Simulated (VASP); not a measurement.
Set up this calculation in VASP 6.6.1, as the native input.

```
Task                   : relaxation of cell and atoms
Functional             : PBE
Potentials or basis    : VASP PAW PBE potentials, release 64 (Te, Cu)
Cutoff                 : 600 eV
k mesh                 : 10 × 8 × 1
Occupations            : gaussian, width 0.03 eV
Spin                   : no spin polarisation
Further INCAR settings : ALGO = Normal; EDIFF = 1e-07; IBRION = 2; EDIFFG = -0.005; NSW = 90; ISIF = 3
```

The structure of CuTe lies in POSCAR:

```
CuTe                                    
1.0
    3.2822302872      0.0000000000      0.0000000000
    0.0000000000      4.0011121731      0.0000000000
    0.0000000000      0.0000000000     21.8772744000
  Te              Cu            
     2     2
Direct
     0.0000000000000000    0.0000000000000000    0.4116374192520600
     0.5000000000000000    0.5000000000000000    0.5883625807479402
     0.0000000000000000    0.5000000000000000    0.4884247861184995
     0.5000000000000000    0.0000000000000000    0.5115752138815007
```

The input as run:

INCAR

```
SYSTEM = CuTe
PREC = Accurate
ENCUT = 600
EDIFF = 1E-7
ISMEAR = 0
SIGMA = 0.03
LREAL = .FALSE.
LASPH = .TRUE.
NELM = 80
ALGO = Normal
ISIF = 3
LWAVE = .FALSE.
LCHARG = .FALSE.
GGA = PE
IBRION = 2
NSW = 90
EDIFFG = -0.005
LATTICE_CONSTRAINTS = .TRUE. .TRUE. .FALSE.
```

KPOINTS

```
Automatic mesh
0
G
  10 8 1
  0 0 0
```

Potentials or basis: VASP PAW PBE potentials, release 64 (Te, Cu).

The run is started by

```bash
$ cat potpaw_PBE.64/Te/POTCAR potpaw_PBE.64/Cu/POTCAR > POTCAR
$ mpirun -np 1 vasp_std > vasp.out
```

It gave:

| Property | Result |
| --- | --- |
| Relaxed volume | 71.99 Å³/atom |
| Relaxed cell | a = 3.287 Å, b = 4.005 Å, c = 21.877 Å, α = 90.00°, β = 90.00°, γ = 90.00° |
| Space group after relaxing (to 0.05 Å) | Pmmn (No. 59) |
| Energy gained by relaxing | 0.0 meV/atom |
| Ionic steps | 8 |
| Largest force after relaxing | 0.003 eV/Å |
| Band gap on the k mesh | none (metal or under the smearing width) |

Wall time 14 min on 1 thread of Intel(R) Xeon(R) Platinum 8559C (Emerald Rapids) (shared host), peak memory 0.57 GiB.
